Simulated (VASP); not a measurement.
# EuSbO3 (Pm-3m) in VASP: single point with LDA

Aim: the single point of EuSbO3 with LDA.

Program: VASP 6.6.1. These are calculated values, not measurements. Logs are shortened: lines on timing, memory, paths and dates and some standing lists are left out, and cuts for length are marked.

## 1. The cell of the first run

Symmetry: Pm-3m, No. 221, cubic system. The conventional cell has a = 4.219 Å, b = 4.219 Å, c = 4.219 Å, α = 90.00°, β = 90.00°, γ = 90.00°. Eu (site symmetry m-3m) has 12 O at 2.98 Å and 8 Sb at 3.65 Å within 3.9 Å. Within 2.8 Å of Sb (site symmetry m-3m) lie 6 O at 2.11 Å. Within 2.8 Å of O (site symmetry 4/mmm) lie 2 Sb at 2.11 Å.

## 2. Single point, LDA, collinear spin, ferromagnetic start

INCAR

```
SYSTEM = EuSbO3
PREC = Accurate ; ENCUT = 520
EDIFF = 1E-6 ; ISMEAR = -1
SIGMA = 0.01 ; LREAL = .FALSE.
LASPH = .TRUE. ; NELM = 150
ALGO = Normal ; ISIF = 2
LWAVE = .FALSE. ; LCHARG = .TRUE.
ISPIN = 2 ; MAGMOM = 9.1 0 0 0 0
LORBIT = 11 ; LMAXMIX = 6
GGA = CA ; LELF = .TRUE.
LVHAR = .TRUE. ; NBANDS = 32
```

KPOINTS

```
Automatic mesh
0
G
  5 5 5
  0 0 0
```

POSCAR

```
EuSbO3
1.0
    4.2186650000      0.0000000000      0.0000000000
    0.0000000000      4.2186650000      0.0000000000
    0.0000000000      0.0000000000      4.2186650000
Eu Sb O
1 1 3
Direct
    0.0000000000      0.0000000000      0.0000000000
    0.5000000000      0.5000000000      0.5000000000
    0.5000000000      0.5000000000      0.0000000000
    0.5000000000      0.0000000000      0.5000000000
    0.0000000000      0.5000000000      0.5000000000
```

Potentials or basis: VASP PAW PBE potentials, release 64 (Eu, Sb, O).

Command:

```bash
cat potpaw_PBE.64/Eu/POTCAR potpaw_PBE.64/Sb/POTCAR potpaw_PBE.64/O/POTCAR > POTCAR
mpirun -np 1 vasp_std > vasp.out
```

OUTCAR:

```text
SYSTEM = EuSbO3
   PREC = Accurate
   ENCUT = 520
   EDIFF = 1E-6
   ISMEAR = -1
   LREAL = .FALSE.
   LASPH = .TRUE.
   NELM = 150
   ISIF = 2
   ISPIN = 2
   LORBIT = 11
   GGA = CA

 ion  position               nearest neighbor table
   1  0.000  0.000  0.000-   2 3.65   2 3.65   2 3.65   2 3.65   2 3.65   2 3.65   2 3.65   2 3.65

   2  0.500  0.500  0.500-   3 2.11   4 2.11   5 2.11   3 2.11   4 2.11   5 2.11   1 3.65   1 3.65
                             1 3.65   1 3.65   1 3.65   1 3.65   1 3.65   1 3.65
   3  0.500  0.500  0.000-   2 2.11   2 2.11
   4  0.500  0.000  0.500-   2 2.11   2 2.11
   5  0.000  0.500  0.500-   2 2.11   2 2.11

  LATTYP: Found a simple cubic cell.
 ALAT       =     4.2186650000

  Lattice vectors:

 A1 = (   4.2186650000,   0.0000000000,   0.0000000000)
 A2 = (   0.0000000000,   4.2186650000,   0.0000000000)
 A3 = (   0.0000000000,   0.0000000000,   4.2186650000)

Analysis of symmetry for initial positions (statically):
=====================================================================
 Subroutine PRICEL returns:
 Original cell was already a primitive cell.

 Routine SETGRP: Setting up the symmetry group for a
 simple cubic supercell.

 Subroutine GETGRP returns: Found 48 space group operations
 (whereof 48 operations were pure point group operations)
 out of a pool of 48 trial point group operations.

The static configuration has the point symmetry O_h .

Analysis of symmetry for dynamics (positions and initial velocities):
=====================================================================
 Subroutine PRICEL returns:
 Original cell was already a primitive cell.

 Routine SETGRP: Setting up the symmetry group for a
 simple cubic supercell.

 Subroutine GETGRP returns: Found 48 space group operations
 (whereof 48 operations were pure point group operations)
 out of a pool of 48 trial point group operations.

The dynamic configuration has the point symmetry O_h .

Analysis of structural, dynamic, and magnetic symmetry:
=====================================================================
 Subroutine PRICEL returns:
 Original cell was already a primitive cell.

 Routine SETGRP: Setting up the symmetry group for a
 simple cubic supercell.

 Subroutine GETGRP returns: Found 48 space group operations
 (whereof 48 operations were pure point group operations)
[... 122 lines left out ...]
   LEPSILON=     F    determine dielectric tensor
   LRPA    =     F    only Hartree local field effects (RPA)
 spin polarized calculation
  energy-cutoff  :      520.00
  volume of cell :       75.08
 maximum number of plane-waves:      2043
 NGX is ok and might be reduce to    32
   NGX = 15   NGY = 15   NGZ = 15

 number of electron      39.9999985 magnetization       6.7680169

 Free energy of the ion-electron system (eV)
  ---------------------------------------------------
  ext. energy  EPLUGINS =         0.00000000
  ---------------------------------------------------
  free energy    TOTEN  =       -43.07968820 eV

  energy without entropy =      -43.07680018  energy(sigma->0) =      -43.07824419

 E-fermi :   5.9663     XC(G=0): -11.1235

 val. band max:        5.9601119242   @ k =   0.2000   0.2000   0.2000
 cond. band min:       5.9664940680   @ k =   0.0000   0.0000   0.0000
 fundamental gap:      0.0063821438
 Fermi energy:         5.9662814823

 spin component 1

 k-point     1 :       0.0000    0.0000    0.0000
  band No.  band energies     occupation
      1     -35.3582      1.00000
      2     -14.3195      1.00000
      3     -14.2642      1.00000
      4     -14.2642      1.00000
      5     -14.2642      1.00000
      6     -12.0773      1.00000
[... 339 lines left out ...]
     31      11.3214      0.00000
     32      11.3247      0.00000
 Fermi energy:         5.9662814823

 spin component 2

 k-point     1 :       0.0000    0.0000    0.0000
  band No.  band energies     occupation
      1     -32.5444      1.00000
      2     -14.3527      1.00000
      3     -12.1800      1.00000
      4     -12.1800      1.00000
      5     -12.1800      1.00000
      6     -12.1292      1.00000
[... 339 lines left out ...]
     31      11.8159      0.00000
     32      11.8677      0.00000

------------------------ aborting loop because EDIFF is reached ----------------------------------------

  FORCE on cell =-STRESS in cart. coord.  units (eV):
  Direction    XX          YY          ZZ          XY          YZ          ZX
  --------------------------------------------------------------------------------------
  -------------------------------------------------------------------------------------
  Total       -3.3976481     -3.3976481     -3.3976481      0.0000000      0.0000000     -0.0000000
  in kB      -72.5043152    -72.5043152    -72.5043152      0.0000000      0.0000000     -0.0000000
  external PRESSURE =     -72.5043152 kB  Pullay stress =       0.0000000 kB

 VOLUME and BASIS-vectors are now :
 -----------------------------------------------------------------------------
  energy-cutoff  :      520.00
  volume of cell :       75.08
      direct lattice vectors                 reciprocal lattice vectors
     4.218665000  0.000000000  0.000000000     0.237041813  0.000000000  0.000000000
     0.000000000  4.218665000  0.000000000     0.000000000  0.237041813  0.000000000
     0.000000000  0.000000000  4.218665000     0.000000000  0.000000000  0.237041813

 POSITION                                       TOTAL-FORCE (eV/Angst)
 -----------------------------------------------------------------------------------
      0.00000      0.00000      0.00000         0.000000      0.000000      0.000000
      2.10933      2.10933      2.10933         0.000000      0.000000      0.000000
      2.10933      2.10933      0.00000         0.000000      0.000000      0.000000
      2.10933      0.00000      2.10933         0.000000      0.000000      0.000000
      0.00000      2.10933      2.10933         0.000000      0.000000      0.000000
 -----------------------------------------------------------------------------------
    total drift:                                0.000000     -0.000000     -0.000000

  FREE ENERGIE OF THE ION-ELECTRON SYSTEM (eV)
  ---------------------------------------------------
  free  energy   TOTEN  =       -43.0796882004 eV

  energy  without entropy=      -43.0768001830  energy(sigma->0) =      -43.07824419

 total charge

# of ion       s       p       d       f       tot
--------------------------------------------------
    1        2.003   5.691   0.175   6.731  14.601
    2        1.217   0.881   0.181   0.000   2.279
    3        1.570   3.385   0.000   0.000   4.954
    4        1.570   3.385   0.000   0.000   4.954
    5        1.570   3.385   0.000   0.000   4.954
--------------------------------------------------
tot          7.929  16.727   0.356   6.731  31.743

 magnetization (x)

# of ion       s       p       d       f       tot
--------------------------------------------------
    1       -0.012  -0.094   0.028   6.705   6.628
    2       -0.029  -0.008  -0.001   0.000  -0.038
    3       -0.002  -0.030   0.000   0.000  -0.032
    4       -0.002  -0.030   0.000   0.000  -0.032
    5       -0.002  -0.030   0.000   0.000  -0.032
--------------------------------------------------
tot         -0.048  -0.193   0.028   6.705   6.492
```

Run time: 99 s. Hardware: 1 thread of AMD EPYC 7R43 (Zen 3), shared host; peak memory 0.16 GiB.

What came out:

```yaml
Free_energy: -43.0797 eV
Pressure: -7.3 GPa
Net_moment: 6.77 μB per cell
Site_moments: Eu +6.63; Sb -0.04; O -0.03 μB
Valence_electrons_inside_the_program's_atomic_spheres: Eu 14.60; Sb 2.28; O 4.95
```

Caveat: the cell stands under tension; the PAW data sets were made with another functional, which shifts forces and pressure a little; spin-orbit coupling is left out, which moves the levels of the heavy elements; a cell with one magnetic atom can't hold antiferromagnetic order, which such compounds often take; semilocal functionals describe open f shells poorly, which spoils levels, moments and volumes. With open d or f shells a metallic result of LDA can be an artefact of self-interaction; +U or a hybrid may open a gap.
